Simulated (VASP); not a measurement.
# Li2Pd (P6/mmm) in VASP: further runs

Li2Pd is run at these levels: PBEsol; tasks: single point.

All numbers are computed with VASP 6.6.1; they aren't measurements. Logs are shortened: lines on timing, memory, paths and dates and some standing lists are left out, and cuts for length are marked.

## 1. The cell of the first run

The structure is hexagonal, space group P6/mmm (No. 191). The conventional cell has a = 4.222 Å, b = 4.222 Å, c = 2.724 Å, α = 90.00°, β = 90.00°, γ = 120.00°. Li (site symmetry -6m2) has 5 Li at 2.44 to 2.72 Å and 6 Pd at 2.79 Å within 3.2 Å. Pd (site symmetry 6/mmm) has 2 Pd at 2.72 Å and 12 Li at 2.79 Å within 3.6 Å.

## 2. Single point, PBEsol

INCAR

```
PREC = Accurate
ENCUT = 750
EDIFF = 1E-6
ISMEAR = 1
SIGMA = 0.05
LREAL = F
LASPH = T
NELM = 120
ALGO = Normal
ISIF = 2
LWAVE = F
LCHARG = F
GGA = PS
NBANDS = 15
GGA_COMPAT = F
```

KPOINTS

```
Automatic mesh
0
Gamma
  6 6 8
```

POSCAR

```
Li2Pd
1.0
    4.2220000000      0.0000000000      0.0000000000
   -2.1110000000      3.6563592548      0.0000000000
    0.0000000000      0.0000000000      2.7240000000
Li Pd
2 1
Direct
    0.3333333333      0.6666666667      0.5000000000
    0.6666666667      0.3333333333      0.5000000000
    0.0000000000      0.0000000000      0.0000000000
```

Potentials or basis: VASP PAW PBE potentials, release 64 (Li_sv, Pd).

Command:

```console
cat potpaw_PBE.64/Li_sv/POTCAR potpaw_PBE.64/Pd/POTCAR > POTCAR
mpirun -np 1 vasp_std > vasp.out
```

OUTCAR:

```text
PREC = Accurate
   ENCUT = 750
   EDIFF = 1E-6
   ISMEAR = 1
   LREAL = F
   LASPH = T
   NELM = 120
   ISIF = 2
   GGA = PS

 ion  position               nearest neighbor table
   1  0.333  0.667  0.500-   2 2.44   2 2.44   2 2.44   3 2.79   3 2.79   3 2.79   3 2.79   3 2.79
                             3 2.79
   2  0.667  0.333  0.500-   1 2.44   1 2.44   1 2.44   3 2.79   3 2.79   3 2.79   3 2.79   3 2.79
                             3 2.79
   3  0.000  0.000  0.000-   1 2.79   2 2.79   1 2.79   2 2.79   2 2.79   2 2.79   1 2.79   1 2.79
                             2 2.79   2 2.79   1 2.79   1 2.79

  LATTYP: Found a hexagonal cell.
 ALAT       =     4.2220000000
 C/A-ratio  =     0.6451918522

  Lattice vectors:

 A1 = (   4.2220000000,   0.0000000000,   0.0000000000)
 A2 = (  -2.1110000000,   3.6563592548,   0.0000000000)
 A3 = (   0.0000000000,   0.0000000000,   2.7240000000)

Analysis of symmetry for initial positions (statically):
=====================================================================
 Subroutine PRICEL returns:
 Original cell was already a primitive cell.

 Routine SETGRP: Setting up the symmetry group for a
 hexagonal supercell.

 Subroutine GETGRP returns: Found 24 space group operations
 (whereof 24 operations were pure point group operations)
 out of a pool of 24 trial point group operations.

The static configuration has the point symmetry D_6h.

Analysis of symmetry for dynamics (positions and initial velocities):
=====================================================================
 Subroutine PRICEL returns:
 Original cell was already a primitive cell.

 Routine SETGRP: Setting up the symmetry group for a
 hexagonal supercell.

 Subroutine GETGRP returns: Found 24 space group operations
 (whereof 24 operations were pure point group operations)
 out of a pool of 24 trial point group operations.

The dynamic configuration has the point symmetry D_6h.

 Subroutine INISYM returns: Found 24 space group operations
 (whereof 24 operations are pure point group operations),
 and found     1 'primitive' translations

----------------------------------------------------------------------------------------

                                     Primitive cell

  volume of cell :      42.0508

  direct lattice vectors                    reciprocal lattice vectors
     4.222000000  0.000000000  0.000000000     0.236854571  0.136748050  0.000000000
    -2.111000000  3.656359255  0.000000000     0.000000000  0.273496101  0.000000000
     0.000000000  0.000000000  2.724000000     0.000000000  0.000000000  0.367107195

  length of vectors
     4.222000000  4.222000000  2.724000000     0.273496101  0.273496101  0.367107195

  position of ions in fractional coordinates (direct lattice)
     0.333333333  0.666666667  0.500000000
     0.666666667  0.333333333  0.500000000
     0.000000000  0.000000000  0.000000000

  ion indices of the primitive-cell ions
   primitive index   ion index
                 1           1
                 2           2
                 3           3

----------------------------------------------------------------------------------------

 KPOINTS: Automatic mesh

Automatic generation of k-mesh.
 Grid dimensions read from file:
 generate k-points for:    6    6    8

 Generating k-lattice:

  Cartesian coordinates                     Fractional coordinates (reciprocal lattice)
     0.039475762  0.022791342  0.000000000     0.166666667  0.000000000  0.000000000
     0.000000000  0.045582683  0.000000000     0.000000000  0.166666667  0.000000000
     0.000000000  0.000000000  0.045888399     0.000000000  0.000000000  0.125000000

  Length of vectors
     0.045582683  0.045582683  0.045888399

  Shift w.r.t. Gamma in fractional coordinates (k-lattice)
     0.000000000  0.000000000  0.000000000

 Subroutine IBZKPT returns following result:
 ===========================================

 Found     35 irreducible k-points:

 Following reciprocal coordinates:
            Coordinates               Weight
  0.000000  0.000000  0.000000      1.000000
  0.166667  0.000000  0.000000      6.000000
  0.333333  0.000000  0.000000      6.000000
  0.500000  0.000000  0.000000      3.000000
  0.166667  0.166667  0.000000      6.000000
  0.333333  0.166667  0.000000     12.000000
[... 16 lines left out ...]
  0.166667  0.000000  0.375000     12.000000
  0.333333  0.000000  0.375000     12.000000
 [... further k-points ...]
   k-points           NKPTS =     35   k-points in BZ     NKDIM =     35   number of bands    NBANDS=     15
   number of dos      NEDOS =    301   number of ions     NIONS =      3
   total plane-waves  NPLWV =  38400
   dimension x,y,z NGX =    40 NGY =   40 NGZ =   24
   dimension x,y,z NGXF=    80 NGYF=   80 NGZF=   48
   ions per type =               2   1
   NGX,Y,Z   is equivalent  to a cutoff of  15.75, 15.75, 14.65 a.u.
   NGXF,Y,Z  is equivalent  to a cutoff of  31.50, 31.50, 29.29 a.u.
 SYSTEM =  unknown system
   PREC   = accura    normal or accurate (medium, high low for compatibility)
   ISTART =      0    job   : 0-new  1-cont  2-samecut
   ICHARG =      2    charge: 1-file 2-atom 10-const
   ISPIN  =      1    spin polarized calculation?
   LNONCOLLINEAR =      F non collinear calculations
   LSORBIT =      F    spin-orbit coupling
   LASPH  =      T    aspherical Exc in radial PAW
   ENCUT  =  750.0 eV  55.12 Ry    7.42 a.u.   9.43  9.43  6.08*2*pi/ulx,y,z
   NELM   =    120;   NELMIN=  2; NELMDL= -5     # of ELM steps
   EDIFF  = 0.1E-05   stopping-criterion for ELM
   LREAL  =      F    real-space projection
   EDIFFG = 0.1E-04   stopping-criterion for IOM
   NSW    =      0    number of steps for IOM
   IBRION =     -1    ionic relax: 0-MD 1-quasi-New 2-CG
   NFREE  =      0    steps in history (QN), initial steepest desc. (CG)
   ISIF   =      2    stress and relaxation
   ISYM   =      2    0-nonsym 1-usesym 2-fastsym
   POTIM  = 0.5000    time-step for ionic-motion
   TEBEG  =    0.0;   TEEND  =   0.0 temperature during run
   PSTRESS=    0.0 pullay stress
   NELECT =      16.0000    total number of electrons
   NUPDOWN=      -1.0000    fix difference up-down
   EMIN   =  10.00;   EMAX   =-10.00  energy-range for DOS
   EFERMI =   0.00;   METHOD = LEGACY
   ISMEAR =     1;   SIGMA  =   0.05  broadening in eV -4-tet -1-fermi 0-gaus
   EFERMI_NEDOS =   21; number of points for ismear=-14 and -15
   IALGO  =     38    algorithm
   IMIX   =      4    mixing-type and parameters
     AMIX     =   0.40;   BMIX     =  1.00
     AMIX_MAG =   1.60;   BMIX_MAG =  1.00
  volume/ion in A,a.u.               =      14.02        94.59
  Fermi-wavevector in a.u.,A,eV,Ry     =   1.186288  2.241759 19.147192  1.407279
  Thomas-Fermi vector in A             =   2.322464
   LORBIT       =      0    0 simple, 1 ext, 2 COOP (PROOUT), +10 PAW based schemes
   GGA     = PS    functional components
   LHFCALC =     F    Hartree Fock is set to
   AEXX    =    0.0000 exact exchange contribution
   IVDW    =     0    specifies the selected vdW correction
   LEPSILON=     F    determine dielectric tensor
   LRPA    =     F    only Hartree local field effects (RPA)
 non-spin polarized calculation
 Methfessel and Paxton  Order N= 1 SIGMA  =   0.05
  energy-cutoff  :      750.00
  volume of cell :       42.05
 maximum number of plane-waves:      1981
 NGX is ok and might be reduce to    40
   NGX = 19   NGY = 19   NGZ = 13

 number of electron      16.0000000 magnetization

 Free energy of the ion-electron system (eV)
  ---------------------------------------------------
  ext. energy  EPLUGINS =         0.00000000
  ---------------------------------------------------
  free energy    TOTEN  =       -10.87708121 eV

  energy without entropy =      -10.87683339  energy(sigma->0) =      -10.87699860

 E-fermi :   4.2361     XC(G=0):  -9.9424

 val. band max:        4.2097824638   @ k =   0.3333   0.1667   0.1250
 cond. band min:       4.2899660221   @ k =   0.5000   0.0000   0.3750
 fundamental gap:      0.0801835583
 Fermi energy:         4.2360745110

 k-point     1 :       0.0000    0.0000    0.0000
  band No.  band energies     occupation
      1     -40.7466      2.00000
      2     -40.6444      2.00000
      3      -0.7291      2.00000
      4       0.8339      2.00000
      5       1.5154      2.00000
      6       1.5154      2.00000
      7       3.3804      2.00000
      8       3.3804      2.00000
      9       8.6073      0.00000
     10       8.6073      0.00000
     11       9.9717      0.00000
     12       9.9717      0.00000
     13      13.4646      0.00000
     14      14.7304      0.00000
     15      15.7357      0.00000

 k-point     2 :       0.1667    0.0000    0.0000
  band No.  band energies     occupation
      1     -40.7404      2.00000
      2     -40.6504      2.00000
      3      -0.5279      2.00000
      4       0.8900      2.00000
      5       1.5122      2.00000
      6       1.6637      2.00000
      7       3.3578      2.00000
      8       3.3760      2.00000
      9       6.7378      0.00000
     10       7.2477      0.00000
     11      11.0080      0.00000
     12      11.7259      0.00000
     13      14.0876      0.00000
     14      15.8098      0.00000
     15      16.1275      0.00000
[... 365 lines left out ...]
      3       1.1851      2.00000
      4       1.4784      2.00000
      5       1.5175      2.00000
      6       2.1763      2.00000
      7       2.3073      2.00000
      8       3.6446      2.00000
      9       7.7298      0.00000
     10      10.0545      0.00000
     11      10.3020      0.00000
     12      12.0103      0.00000
     13      12.7997      0.00000
     14      13.5956      0.00000
     15      16.7327      0.00000

 k-point    24 :       0.3333    0.0000    0.3750
  band No.  band energies     occupation
      1     -40.7038      2.00000
      2     -40.6473      2.00000
      3       1.1934      2.00000
      4       1.3756      2.00000
      5       1.7624      2.00000
      6       2.5008      2.00000
      7       2.5092      2.00000
      8       3.7992      2.00000
      9       6.3721      0.00000
     10       9.5934      0.00000
     11       9.6663      0.00000
     12      11.8781      0.00000
     13      12.7469      0.00000
     14      14.2521      0.00000
     15      16.0041      0.00000

 [... further k-points ...]

------------------------ aborting loop because EDIFF is reached ----------------------------------------

  FORCE on cell =-STRESS in cart. coord.  units (eV):
  Direction    XX          YY          ZZ          XY          YZ          ZX
  --------------------------------------------------------------------------------------
  -------------------------------------------------------------------------------------
  Total       -0.4597216     -0.4597216     -0.6727560      0.0000000     -0.0000000      0.0000000
  in kB      -17.5158540    -17.5158540    -25.6326791      0.0000000     -0.0000000      0.0000000
  external PRESSURE =     -20.2214624 kB  Pullay stress =       0.0000000 kB

 VOLUME and BASIS-vectors are now :
 -----------------------------------------------------------------------------
  energy-cutoff  :      750.00
  volume of cell :       42.05
      direct lattice vectors                 reciprocal lattice vectors
     4.222000000  0.000000000  0.000000000     0.236854571  0.136748050  0.000000000
    -2.111000000  3.656359255  0.000000000     0.000000000  0.273496101  0.000000000
     0.000000000  0.000000000  2.724000000     0.000000000  0.000000000  0.367107195

 POSITION                                       TOTAL-FORCE (eV/Angst)
 -----------------------------------------------------------------------------------
     -0.00000      2.43757      1.36200         0.000000     -0.000000      0.000000
      2.11100      1.21879      1.36200        -0.000000      0.000000     -0.000000
      0.00000      0.00000      0.00000         0.000000      0.000000     -0.000000
 -----------------------------------------------------------------------------------
    total drift:                               -0.000000      0.000000      0.000000

  FREE ENERGIE OF THE ION-ELECTRON SYSTEM (eV)
  ---------------------------------------------------
  free  energy   TOTEN  =       -10.8770812143 eV

  energy  without entropy=      -10.8768333856  energy(sigma->0) =      -10.87699860
```

It took 48 s on 1 thread of Intel Xeon 8481C, shared host; peak memory 0.2 GiB.

What came out:

| Property | Result |
| --- | --- |
| Free energy | -10.8771 eV |
| Pressure | -2.0 GPa |
| Band gap on the k mesh | zero (bands 8 and 9 overlap by 2.48 eV) |

Stress tensor (GPa, compression positive):
```
-1.75  0.00  0.00
 0.00 -1.75  0.00
 0.00  0.00 -2.56
```

Caveat: the PAW data sets were made with another functional, which shifts forces and pressure a little.

## 3. Single point, PBEsol, non-collinear spin, zero start, spin-orbit coupling

INCAR

```
PREC = Accurate ; ENCUT = 750
EDIFF = 1E-6 ; ISMEAR = 1
SIGMA = 0.05 ; LREAL = F
LASPH = T ; NELM = 200
ALGO = Normal ; ISIF = 2
LWAVE = F ; LCHARG = T
MAGMOM = 0 0 0 0 0 0 0 0 0 ; LORBIT = 11
LSORBIT = T ; GGA_COMPAT = F
LORBMOM = T ; LMAXMIX = 4
GGA = PS ; LVHAR = T
NBANDS = 29
```

KPOINTS

```
regular mesh
0
Gamma
  6 6 8
```

POSCAR is that of step 2.

Potentials or basis: VASP PAW PBE potentials, release 64 (Li_sv, Pd).

Command:

```console
cat potpaw_PBE.64/Li_sv/POTCAR potpaw_PBE.64/Pd/POTCAR > POTCAR
mpirun -np 1 vasp_ncl > vasp.out
```

OUTCAR:

```text
PREC = Accurate
   ENCUT = 750
   EDIFF = 1E-6
   ISMEAR = 1
   LREAL = F
   LASPH = T
   NELM = 200
   ISIF = 2
   LORBIT = 11
   LSORBIT = T
   GGA = PS

 ion  position               nearest neighbor table
   1  0.333  0.667  0.500-   2 2.44   2 2.44   2 2.44   3 2.79   3 2.79   3 2.79   3 2.79   3 2.79
                             3 2.79
   2  0.667  0.333  0.500-   1 2.44   1 2.44   1 2.44   3 2.79   3 2.79   3 2.79   3 2.79   3 2.79
                             3 2.79
   3  0.000  0.000  0.000-   1 2.79   2 2.79   1 2.79   2 2.79   2 2.79   2 2.79   1 2.79   1 2.79
                             2 2.79   2 2.79   1 2.79   1 2.79

  LATTYP: Found a hexagonal cell.
 ALAT       =     4.2220000000
 C/A-ratio  =     0.6451918522

  Lattice vectors:

 A1 = (   4.2220000000,   0.0000000000,   0.0000000000)
 A2 = (  -2.1110000000,   3.6563592548,   0.0000000000)
 A3 = (   0.0000000000,   0.0000000000,   2.7240000000)

Analysis of symmetry for initial positions (statically):
=====================================================================
 Subroutine PRICEL returns:
 Original cell was already a primitive cell.

 Routine SETGRP: Setting up the symmetry group for a
 hexagonal supercell.

 Subroutine GETGRP returns: Found 24 space group operations
 (whereof 24 operations were pure point group operations)
 out of a pool of 24 trial point group operations.

The static configuration has the point symmetry D_6h.

Analysis of symmetry for dynamics (positions and initial velocities):
=====================================================================
 Subroutine PRICEL returns:
 Original cell was already a primitive cell.

 Routine SETGRP: Setting up the symmetry group for a
 hexagonal supercell.

 Subroutine GETGRP returns: Found 24 space group operations
 (whereof 24 operations were pure point group operations)
 out of a pool of 24 trial point group operations.

The dynamic configuration has the point symmetry D_6h.

Analysis of structural, dynamic, and magnetic symmetry:
[... 963 lines left out ...]
           -0.000   0.000  -0.000

 orbital moment (y)

 # of ion     p       d       tot
 ----------------------------------------
  1         0.000   0.000   0.000
  2         0.000   0.000   0.000
  3         0.000   0.000   0.000
 ----------------------------------------
            0.000   0.000   0.000

 orbital moment (z)

 # of ion     p       d       tot
 ----------------------------------------
  1        -0.000   0.000  -0.000
  2        -0.000   0.000  -0.000
  3         0.000   0.000   0.000
 ----------------------------------------
           -0.000   0.000  -0.000

 Spin-Orbit-Coupling matrix elements

 Ion:    1  E_soc:     -0.0000010
 l=   1
     0.0000000    -0.0000002    -0.0000002
    -0.0000002     0.0000000    -0.0000002
    -0.0000002    -0.0000002     0.0000000
 l=   2
     0.0000000     0.0000000     0.0000000     0.0000000     0.0000000
     0.0000000     0.0000000     0.0000000     0.0000000     0.0000000
     0.0000000     0.0000000     0.0000000     0.0000000     0.0000000
     0.0000000     0.0000000     0.0000000     0.0000000     0.0000000
     0.0000000     0.0000000     0.0000000     0.0000000     0.0000000
 l=   3
     0.0000000     0.0000000     0.0000000     0.0000000     0.0000000     0.0000000     0.0000000
     0.0000000     0.0000000     0.0000000     0.0000000     0.0000000     0.0000000     0.0000000
     0.0000000     0.0000000     0.0000000     0.0000000     0.0000000     0.0000000     0.0000000
     0.0000000     0.0000000     0.0000000     0.0000000     0.0000000     0.0000000     0.0000000
[... 29 lines left out ...]
 l=   2
     0.0000000    -0.0016959     0.0000000    -0.0016959    -0.0061308
    -0.0016959     0.0000000    -0.0054987    -0.0014187    -0.0016959
     0.0000000    -0.0054987     0.0000000    -0.0054987     0.0000000
    -0.0016959    -0.0014187    -0.0054987     0.0000000    -0.0016959
    -0.0061308    -0.0016959     0.0000000    -0.0016959     0.0000000
 l=   3
     0.0000000     0.0000000     0.0000000     0.0000000     0.0000000     0.0000000     0.0000000
     0.0000000     0.0000000     0.0000000     0.0000000     0.0000000     0.0000000     0.0000000
     0.0000000     0.0000000     0.0000000     0.0000000     0.0000000     0.0000000     0.0000000
     0.0000000     0.0000000     0.0000000     0.0000000     0.0000000     0.0000000     0.0000000
     0.0000000     0.0000000     0.0000000     0.0000000     0.0000000     0.0000000     0.0000000
     0.0000000     0.0000000     0.0000000     0.0000000     0.0000000     0.0000000     0.0000000
     0.0000000     0.0000000     0.0000000     0.0000000     0.0000000     0.0000000     0.0000000

 total charge

# of ion       s       p       d       tot
------------------------------------------
    1        2.038   0.069   0.000   2.107
    2        2.038   0.069   0.000   2.107
    3        0.551   0.280   8.569   9.400
--------------------------------------------------
tot          4.627   0.418   8.569  13.614

 magnetization (x)

# of ion       s       p       d       tot
------------------------------------------
    1        0.000   0.000   0.000   0.000
    2        0.000   0.000   0.000   0.000
    3        0.000   0.000   0.000   0.000
--------------------------------------------------
tot          0.000   0.000   0.000   0.000

 magnetization (y)

# of ion       s       p       d       tot
------------------------------------------
    1        0.000   0.000   0.000   0.000
    2        0.000   0.000   0.000   0.000
    3        0.000   0.000   0.000   0.000
--------------------------------------------------
tot          0.000   0.000   0.000   0.000

 magnetization (z)

# of ion       s       p       d       tot
------------------------------------------
    1        0.000   0.000   0.000   0.000
    2        0.000   0.000   0.000   0.000
    3       -0.000   0.000   0.000  -0.000
--------------------------------------------------
tot         -0.000   0.000   0.000  -0.000
```

It took 4.3 min on 1 thread of Intel Xeon 8481C, shared host; peak memory 0.39 GiB.

Results:

| Property | Result |
| --- | --- |
| Free energy | -10.9080 eV |
| Pressure | -2.0 GPa |
| Net moment | 0.00 μB per cell |
| Valence electrons inside the program's atomic spheres | Li 2.11; Pd 9.40 |

Moments on the atoms (μB; x, y, z):
```
Li  0.00 0.00 0.00
Li  0.00 0.00 0.00
Pd  0.00 0.00 0.00
```

Caveat: the PAW data sets were made with another functional, which shifts forces and pressure a little.

The gap in the log of VASP goes by the Fermi energy; the results here count the filled bands.